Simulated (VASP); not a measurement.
# LaAl2Si2 (P-3m1) in VASP: further runs, part 2 of 2

VASP 6.6.1. Earlier steps stand in the parts before.

## Step 3: Single point, PBEsol

This run uses another cell than the first one, of 21.26 Å³/atom.

Input file INCAR:

```
SYSTEM = LaAl2Si2
PREC = Accurate
ENCUT = 500
EDIFF = 1E-6
ISMEAR = 0
SIGMA = 0.05
LREAL = .FALSE.
LASPH = .TRUE.
NELM = 200
ALGO = Normal
ISIF = 2
LWAVE = .FALSE.
LCHARG = .TRUE.
GGA = PS
LELF = .TRUE.
LVHAR = .TRUE.
NBANDS = 20
GGA_COMPAT = .FALSE.
LMAXMIX = 6
```

Input file KPOINTS:

```
regular mesh
0
G
  9 9 6
  0 0 0
```

Input file POSCAR:

```
LaAl2Si2
1.0
    4.2102099675     -0.0000000029      0.0000000000
   -2.1051049813      3.6461487886      0.0000000000
    0.0000000000      0.0000000000      6.9259336637
Al La Si
2 1 2
Direct
    0.3333333333      0.6666666667      0.6370538170
    0.6666666667      0.3333333333      0.3629461830
    0.0000000000      0.0000000000      0.0000000000
    0.3333333333      0.6666666667      0.2707120454
    0.6666666667      0.3333333333      0.7292879546
```

Potentials or basis: VASP PAW PBE potentials, release 64 (Al, La, Si).

Run with:

```console
> cat potpaw_PBE.64/Al/POTCAR potpaw_PBE.64/La/POTCAR potpaw_PBE.64/Si/POTCAR > POTCAR
> mpirun -np 1 vasp_std > vasp.out
```

OUTCAR:

```text
SYSTEM = LaAl2Si2
   PREC = Accurate
   ENCUT = 500
   EDIFF = 1E-6
   ISMEAR = 0
   LREAL = .FALSE.
   LASPH = .TRUE.
   NELM = 200
   ISIF = 2
   GGA = PS

 ion  position               nearest neighbor table
   1  0.333  0.667  0.637-   5 2.51   5 2.51   5 2.51   4 2.54   2 3.08   2 3.08   2 3.08   3 3.50
                             3 3.50   3 3.50
   2  0.667  0.333  0.363-   4 2.51   4 2.51   4 2.51   5 2.54   1 3.08   1 3.08   1 3.08   3 3.50
                             3 3.50   3 3.50
   3  0.000  0.000  0.000-   4 3.07   5 3.07   5 3.07   4 3.07   5 3.07   4 3.07   1 3.50   2 3.50
                             1 3.50   2 3.50   2 3.50   1 3.50
   4  0.333  0.667  0.271-   2 2.51   2 2.51   2 2.51   1 2.54   3 3.07   3 3.07   3 3.07
   5  0.667  0.333  0.729-   1 2.51   1 2.51   1 2.51   2 2.54   3 3.07   3 3.07   3 3.07

  LATTYP: Found a hexagonal cell.
 ALAT       =     4.2102099675
 C/A-ratio  =     1.6450328409

  Lattice vectors:

 A1 = (   4.2102099675,  -0.0000000029,   0.0000000000)
 A2 = (  -2.1051049813,   3.6461487886,   0.0000000000)
 A3 = (   0.0000000000,   0.0000000000,   6.9259336637)

Analysis of symmetry for initial positions (statically):
=====================================================================
 Subroutine PRICEL returns:
 Original cell was already a primitive cell.

 Routine SETGRP: Setting up the symmetry group for a
 hexagonal supercell.

 Subroutine GETGRP returns: Found 12 space group operations
 (whereof 12 operations were pure point group operations)
 out of a pool of 24 trial point group operations.

The static configuration has the point symmetry D_3d.

Analysis of symmetry for dynamics (positions and initial velocities):
=====================================================================
 Subroutine PRICEL returns:
 Original cell was already a primitive cell.

 Routine SETGRP: Setting up the symmetry group for a
 hexagonal supercell.

 Subroutine GETGRP returns: Found 12 space group operations
 (whereof 12 operations were pure point group operations)
 out of a pool of 24 trial point group operations.
[... 130 lines left out ...]
  Thomas-Fermi vector in A             =   2.143443
   LORBIT       =      0    0 simple, 1 ext, 2 COOP (PROOUT), +10 PAW based schemes
   GGA     = PS    functional components
   LHFCALC =     F    Hartree Fock is set to
   AEXX    =    0.0000 exact exchange contribution
   IVDW    =     0    specifies the selected vdW correction
   LEPSILON=     F    determine dielectric tensor
   LRPA    =     F    only Hartree local field effects (RPA)
 non-spin polarized calculation
 Gauss-broadening in eV      SIGMA  =   0.05
  energy-cutoff  :      500.00
  volume of cell :      106.32
 maximum number of plane-waves:      2743
 NGX is ok and might be reduce to    32
   NGX = 15   NGY = 15   NGZ = 25

 number of electron      24.9999999 magnetization

 Free energy of the ion-electron system (eV)
  ---------------------------------------------------
  ext. energy  EPLUGINS =         0.00000000
  ---------------------------------------------------
  free energy    TOTEN  =       -27.13675961 eV

  energy without entropy =      -27.13453920  energy(sigma->0) =      -27.13564940

 E-fermi :   7.5012     XC(G=0):  -9.9577

 val. band max:        7.4816351488   @ k =   0.3333   0.1111   0.3333
 cond. band min:       7.5015110935   @ k =   0.1111   0.0000   0.3333
 fundamental gap:      0.0198759447
 Fermi energy:         7.5012435606

 k-point     1 :       0.0000    0.0000    0.0000
  band No.  band energies     occupation
      1     -25.0813      2.00000
      2      -9.0843      2.00000
      3      -8.6663      2.00000
      4      -8.6663      2.00000
      5      -3.1755      2.00000
      6      -0.4733      2.00000
[... 541 lines left out ...]
     19       9.7322      0.00000
     20       9.7997      0.00000

 [... further k-points ...]

------------------------ aborting loop because EDIFF is reached ----------------------------------------

  FORCE on cell =-STRESS in cart. coord.  units (eV):
  Direction    XX          YY          ZZ          XY          YZ          ZX
  --------------------------------------------------------------------------------------
  -------------------------------------------------------------------------------------
  Total        0.0072694      0.0072694     -0.0122714     -0.0000000      0.0000000      0.0000000
  in kB        0.1095456      0.1095456     -0.1849218     -0.0000000      0.0000000      0.0000000
  external PRESSURE =       0.0113898 kB  Pullay stress =       0.0000000 kB

 VOLUME and BASIS-vectors are now :
 -----------------------------------------------------------------------------
  energy-cutoff  :      500.00
  volume of cell :      106.32
      direct lattice vectors                 reciprocal lattice vectors
     4.210209967 -0.000000003  0.000000000     0.237517845  0.137130992  0.000000000
    -2.105104981  3.646148789  0.000000000     0.000000000  0.274261984  0.000000000
     0.000000000  0.000000000  6.925933664     0.000000000  0.000000000  0.144384865

 POSITION                                       TOTAL-FORCE (eV/Angst)
 -----------------------------------------------------------------------------------
      0.00000      2.43077      4.41219        -0.000000      0.000000      0.003355
      2.10510      1.21538      2.51374         0.000000      0.000000     -0.003355
      0.00000      0.00000      0.00000         0.000000      0.000000      0.000000
      0.00000      2.43077      1.87493         0.000000      0.000000     -0.001270
      2.10510      1.21538      5.05100        -0.000000     -0.000000      0.001270
 -----------------------------------------------------------------------------------
    total drift:                               -0.000000     -0.000000     -0.000000

  FREE ENERGIE OF THE ION-ELECTRON SYSTEM (eV)
  ---------------------------------------------------
  free  energy   TOTEN  =       -27.1367596091 eV

  energy  without entropy=      -27.1345391993  energy(sigma->0) =      -27.13564940
```

OSZICAR:

```text
N       E                     dE             d eps       ncg     rms          rms(c)
DAV:   1     0.167641688456E+03    0.16764E+03   -0.83227E+03  2480   0.127E+03
DAV:   2     0.283987600244E+01   -0.16480E+03   -0.15365E+03  3084   0.224E+02
DAV:   3    -0.260969263948E+02   -0.28937E+02   -0.27209E+02  3684   0.102E+02
DAV:   4    -0.276430571728E+02   -0.15461E+01   -0.15411E+01  4732   0.265E+01
DAV:   5    -0.276848651770E+02   -0.41808E-01   -0.41777E-01  3952   0.358E+00    0.582E+00
DAV:   6    -0.272296746336E+02    0.45519E+00   -0.10396E+00  3884   0.370E+00    0.338E+00
DAV:   7    -0.271411883298E+02    0.88486E-01   -0.34920E-01  3248   0.254E+00    0.118E+00
DAV:   8    -0.271364449807E+02    0.47433E-02   -0.26038E-02  4800   0.112E+00    0.322E-01
DAV:   9    -0.271361470075E+02    0.29797E-03   -0.50113E-03  4088   0.413E-01    0.135E-01
DAV:  10    -0.271364386770E+02   -0.29167E-03   -0.10910E-03  4800   0.180E-01    0.908E-02
DAV:  11    -0.271366944871E+02   -0.25581E-03   -0.92663E-04  3448   0.179E-01    0.273E-02
DAV:  12    -0.271367273013E+02   -0.32814E-04   -0.19418E-04  4928   0.869E-02    0.268E-02
DAV:  13    -0.271367510686E+02   -0.23767E-04   -0.65604E-05  3440   0.471E-02    0.137E-02
DAV:  14    -0.271367591229E+02   -0.80543E-05   -0.52952E-05  4784   0.384E-02    0.603E-03
DAV:  15    -0.271367596091E+02   -0.48615E-06   -0.46450E-06  3808   0.135E-02
   1 F= -.27136760E+02 E0= -.27135649E+02  d E =-.222041E-02
```

stdout:

```text
POSCAR found type information on POSCAR AlLaSi
 POSCAR found :  3 types and       5 ions
 scaLAPACK will be used
 -----------------------------------------------------------------------------
|                                                                             |
|                                                                             |
|     You enforced a specific xc type in the INCAR file but a different       |
|     I HOPE YOU KNOW WHAT YOU ARE DOING!                                     |
|                                                                             |
 -----------------------------------------------------------------------------

 LDA part: xc-table for (Slater+PW92), standard interpolation
 POSCAR, INCAR and KPOINTS ok, starting setup
 FFT: planning ... GRIDC
 FFT: planning ... GRID_SOFT
 FFT: planning ... GRID
 WAVECAR not read
 entering main loop
```

Run time: 2.4 min. Hardware: 1 thread of Intel Xeon 8259CL, shared host; peak memory 0.33 GiB.

What came out:

```
Free energy            : -27.1368 eV
Pressure               : 0.0 GPa
Largest force          : 0.003 eV/Å
Band gap on the k mesh : zero (an odd number of electrons rules out a gap without spin polarisation)
```

Forces on the atoms (eV/Å):
```
Al   0.000  0.000  0.003
Al   0.000  0.000 -0.003
La   0.000  0.000  0.000
Si   0.000  0.000 -0.001
Si   0.000  0.000  0.001
```

Levels at points of the mesh, in eV from the Fermi level:
```csv
k point,band 9,band 10,band 11,band 12,band 13,band 14,band 15,band 16
"(0.00, 0.00, 0.00)",-2.17,-0.48,-0.46,-0.46,0.03,0.28,0.84,0.84
"(0.00, 0.00, 0.50)",-1.65,-1.65,-1.52,-1.52,-0.25,0.56,0.56,0.69
```

Caveat: the PAW data sets were made with another functional, which shifts forces and pressure a little; spin-orbit coupling is left out, which moves the levels of the heavy elements.

## Step 4: Single point, PBEsol

Input file INCAR:

```
PREC     = Accurate       # precision mode
ENCUT    = 500            # plane-wave cutoff, eV
EDIFF    = 1E-6           # SCF threshold, eV
ISMEAR   = 0              # smearing method
SIGMA    = 0.05           # smearing width, eV
LREAL    = False          # projectors in reciprocal space
LASPH    = True           # aspherical terms in the spheres
NELM     = 200            # most SCF steps
ALGO     = Normal         # electronic algorithm
ISIF     = 2              # what is computed and relaxed
LWAVE    = False          # write WAVECAR
LCHARG   = True           # write CHGCAR
GGA      = PS             # functional
LELF     = True           # ELF
LVHAR    = True         
NBANDS   = 66             # bands
GGA_COMPAT= False        
LMAXMIX  = 6              # l up to which the mixer works
```

Input file KPOINTS:

```
regular mesh
0
Gamma
  3 3 3
```

Input file POSCAR:

```
LaAl2Si2
1.0
    2.1051049863      3.6461487857      6.9259336637
    2.1051049863      3.6461487857     -6.9259336637
   -8.4204199351      0.0000000057      0.0000000000
Al La Si
8 4 8
Direct
    0.6518602418      0.0148064249      0.6666666667
    0.6518602418      0.0148064249      0.1666666667
    0.1518602418      0.5148064249      0.6666666667
    0.1518602418      0.5148064249      0.1666666667
    0.3481397582      0.9851935751      0.3333333333
    0.3481397582      0.9851935751      0.8333333333
    0.8481397582      0.4851935751      0.3333333333
    0.8481397582      0.4851935751      0.8333333333
    0.5000000000      0.5000000000      0.5000000000
    0.5000000000      0.5000000000      1.0000000000
    0.0000000000      0.0000000000      0.5000000000
    0.0000000000      0.0000000000      0.0000000000
    0.4686893560      0.1979773106      0.6666666667
    0.4686893560      0.1979773106      0.1666666667
    0.9686893560      0.6979773106      0.6666666667
    0.9686893560      0.6979773106      0.1666666667
    0.5313106440      0.8020226894      0.3333333333
    0.5313106440      0.8020226894      0.8333333333
    0.0313106440      0.3020226894      0.3333333333
    0.0313106440      0.3020226894      0.8333333333
```

Run with:

```console
> cat potpaw_PBE.64/Al/POTCAR potpaw_PBE.64/La/POTCAR potpaw_PBE.64/Si/POTCAR > POTCAR
> mpirun -np 1 vasp_std > vasp.out
```

Wall time 15 min (1 thread of Intel Xeon 8259CL, shared host); peak memory 0.66 GiB.

It converged, with:

```
Free energy            : -108.6193 eV
Pressure               : 0.2 GPa
Largest force          : 0.077 eV/Å
Band gap on the k mesh : zero (bands 50 and 51 overlap by 1.03 eV)
```

Forces on the atoms (eV/Å):
```
Al  -0.016  0.009  0.024
Al  -0.016  0.009  0.024
Al  -0.016  0.009  0.024
Al  -0.016  0.009  0.024
Al   0.016 -0.009 -0.024
Al   0.016 -0.009 -0.024
Al   0.016 -0.009 -0.024
Al   0.016 -0.009 -0.024
La   0.000  0.000  0.000
La   0.000  0.000  0.000
La   0.000  0.000  0.000
La   0.000  0.000  0.000
Si   0.010 -0.006 -0.077
Si   0.010 -0.006 -0.077
Si   0.010 -0.006 -0.077
Si   0.010 -0.006 -0.077
Si  -0.010  0.006  0.077
Si  -0.010  0.006  0.077
Si  -0.010  0.006  0.077
Si  -0.010  0.006  0.077
```

Stress tensor (GPa, compression positive):
```
 0.32 -0.14 -0.15
-0.14  0.17  0.09
-0.15  0.09  0.09
```

Levels at points of the mesh, in eV from the Fermi level:
| k point | band 47 | band 48 | band 49 | band 50 | band 51 | band 52 | band 53 | band 54 |
| --- | --- | --- | --- | --- | --- | --- | --- | --- |
| (0.00, 0.00, 0.00) | -0.97 | -0.97 | -0.57 | -0.55 | -0.55 | -0.19 | -0.19 | -0.05 |

Caveat: the PAW data sets were made with another functional, which shifts forces and pressure a little; spin-orbit coupling is left out, which moves the levels of the heavy elements.

## Step 5: Relaxation of cell and atoms, PBEsol

Input file INCAR:

```
SYSTEM = LaAl2Si2
PREC = Accurate
ENCUT = 500
EDIFF = 1E-7
ISMEAR = 0
SIGMA = 0.05
LREAL = .False.
LASPH = .True.
NELM = 200
ALGO = Normal
ISIF = 3
LWAVE = .False.
LCHARG = .False.
GGA = PS
IBRION = 2
NSW = 100
EDIFFG = -0.005
GGA_COMPAT = .False.
NELMIN = 4
LMAXMIX = 6
```

Input file KPOINTS:

```
regular mesh
0
Gamma
  9 9 6
  0 0 0
```

Input file POSCAR:

```
LaAl2Si2
1.0
    4.2348950900      0.0000000000      0.0000000000
   -2.1174475400      3.6675267300      0.0000000000
    0.0000000000      0.0000000000      7.0737302800
Al La Si
2 1 2
Direct
    0.3333333333      0.6666666667      0.6350606200
    0.6666666667      0.3333333333      0.3649393800
    0.0000000000      0.0000000000      0.0000000000
    0.3333333333      0.6666666667      0.2749808000
    0.6666666667      0.3333333333      0.7250192000
```

Run with:

```console
> cat potpaw_PBE.64/Al/POTCAR potpaw_PBE.64/La/POTCAR potpaw_PBE.64/Si/POTCAR > POTCAR
> mpirun -np 1 vasp_std > vasp.out
```

It took 13 min on 1 thread of Intel Xeon 8259CL, shared host; peak memory 0.33 GiB.

Results (log left out):

| Item | Value |
| --- | --- |
| Free energy | -27.1370 eV |
| Relaxed volume | 21.26 Å³/atom |
| Relaxed cell | a = 4.211 Å, b = 4.211 Å, c = 6.924 Å, α = 90.00°, β = 90.00°, γ = 120.00° |
| Space group after relaxing (to 0.1 Å) | P-3m1 (No. 164) |
| Energy gained by relaxing | 7.2 meV/atom |
| Ionic steps | 12 |
| Pressure after relaxing | 0.0 GPa |
| Band gap on the k mesh | zero (an odd number of electrons rules out a gap without spin polarisation) |

The path:
| step | energy change (eV) | largest force (eV/Å) | pressure (GPa) | volume (Å³) |
| --- | --- | --- | --- | --- |
| 1 | 0.0000 | 0.1669 | -2.35 | 109.87 |
| 2 | -0.0232 | 0.2480 | 1.37 | 104.82 |
| 3 | -0.0288 | 0.2228 | 0.17 | 106.32 |
| 4 | -0.0334 | 0.1181 | 0.12 | 106.28 |
| 5 | -0.0351 | 0.0869 | 0.03 | 106.20 |
| 6 | -0.0357 | 0.0210 | 0.05 | 106.22 |
| 7 | -0.0361 | 0.0109 | -0.03 | 106.35 |
| 8 | -0.0361 | 0.0121 | -0.03 | 106.35 |
| 9 | -0.0361 | 0.0108 | 0.03 | 106.28 |
| 10 | -0.0361 | 0.0107 | 0.03 | 106.28 |
| 11 | -0.0361 | 0.0061 | 0.02 | 106.30 |
| 12 | -0.0361 | 0.0019 | 0.01 | 106.32 |

Final structure:
```
Al La Si
1.0
     4.21078    0.00000    0.00000
    -2.10539    3.64664    0.00000
     0.00000    0.00000    6.92391
Al La Si
2 1 2
Direct
  0.33333 0.66667 0.63712
  0.66667 0.33333 0.36288
  0.00000 0.00000 0.00000
  0.33333 0.66667 0.27067
  0.66667 0.33333 0.72933
```

Levels at points of the mesh, in eV from the Fermi level:
```
           k point  band 10  band 11  band 12  band 13  band 14  band 15  band 16
(0.00, 0.00, 0.00)    -0.48    -0.46    -0.46     0.03     0.28     0.84     0.84
(0.00, 0.00, 0.50)    -1.65    -1.52    -1.52    -0.25     0.56     0.56     0.69
```

Caveat: the PAW data sets were made with another functional, which shifts forces and pressure a little; spin-orbit coupling is left out, which moves the levels of the heavy elements.

## Step 6: The runs side by side

```tsv
task	cell	k mesh	smearing	gap on the mesh (eV)	pressure (GPa)	largest force (eV/Å)
single point	a = 4.235, b = 4.235, c = 7.074 Å, angles 90.0, 90.0, 120.0°, 5 atoms, atomic positions A	6 × 6 × 4	gaussian 0.1 eV	none	-2.2	0.21
single point	a = 4.210, b = 4.210, c = 6.926 Å, angles 90.0, 90.0, 120.0°, 5 atoms, atomic positions B	9 × 9 × 6	gaussian 0.05 eV	none	0.0	-
single point	a = 8.105, b = 8.105, c = 8.420 Å, angles 105.1, 105.1, 117.4°, 20 atoms, atomic positions C	3 × 3 × 3	gaussian 0.05 eV	none	0.2	0.08
relaxation of cell and atoms	relaxed from a = 4.235, b = 4.235, c = 7.074 Å, angles 90.0, 90.0, 120.0°, 5 atoms, atomic positions A	9 × 9 × 6	gaussian 0.05 eV	none	0.0	-
```

Alike in all rows: level PBEsol; potentials or basis VASP PAW PBE potentials, release 64 (Al, La, Si); no spin polarisation; cutoff (eV) 500.

Caveats: the PAW data sets were made with another functional, which shifts forces and pressure a little; spin-orbit coupling is left out, which moves the levels of the heavy elements.

Total energies depend on the potentials used, so only differences within one code and one set of settings carry meaning.

The gap in the log of VASP goes by the Fermi energy; the results here count the filled bands.